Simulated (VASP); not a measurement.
A run of VASP 6.6.1:

INCAR

```
PREC = Accurate ; ENCUT = 600
EDIFF = 1E-7 ; ISMEAR = 0
SIGMA = 0.02 ; LREAL = False
LASPH = True ; NELM = 60
ALGO = Normal ; ISIF = 3
LWAVE = False ; LCHARG = False
GGA = PS ; IBRION = 2
NSW = 60 ; EDIFFG = -0.01
```

File KPOINTS:

```
regular mesh
0
Gamma
  8 8 8
```

Contents of POSCAR:

```
SrC2
1.0
   -2.0571500000      2.0571500000      3.3830000000
    2.0571500000     -2.0571500000      3.3830000000
    2.0571500000      2.0571500000     -3.3830000000
Sr C
1 2
Direct
    0.0000000000      0.0000000000      0.0000000000
    0.5880000000      0.5880000000      0.0000000000
    0.4120000000      0.4120000000      0.0000000000
```

Potentials or basis: VASP PAW PBE potentials, release 64 (Sr_sv, C).

Command:

```console
$ cat potpaw_PBE.64/Sr_sv/POTCAR potpaw_PBE.64/C/POTCAR > POTCAR
$ mpirun -np 1 vasp_std > vasp.out
```

Hardware: 1 thread of Intel(R) Xeon(R) Platinum 8259CL CPU @ 2.50GHz (Skylake/Cascade Lake), on a shared host.

Problem. How long does it take, and how much memory?

Solution. Run time: 8.4 min on 1 thread of Intel(R) Xeon(R) Platinum 8259CL CPU @ 2.50GHz (Skylake/Cascade Lake), with other jobs on the host, peak memory 0.24 GiB. Counts: scf iterations 130, k points 59, ion steps 15.
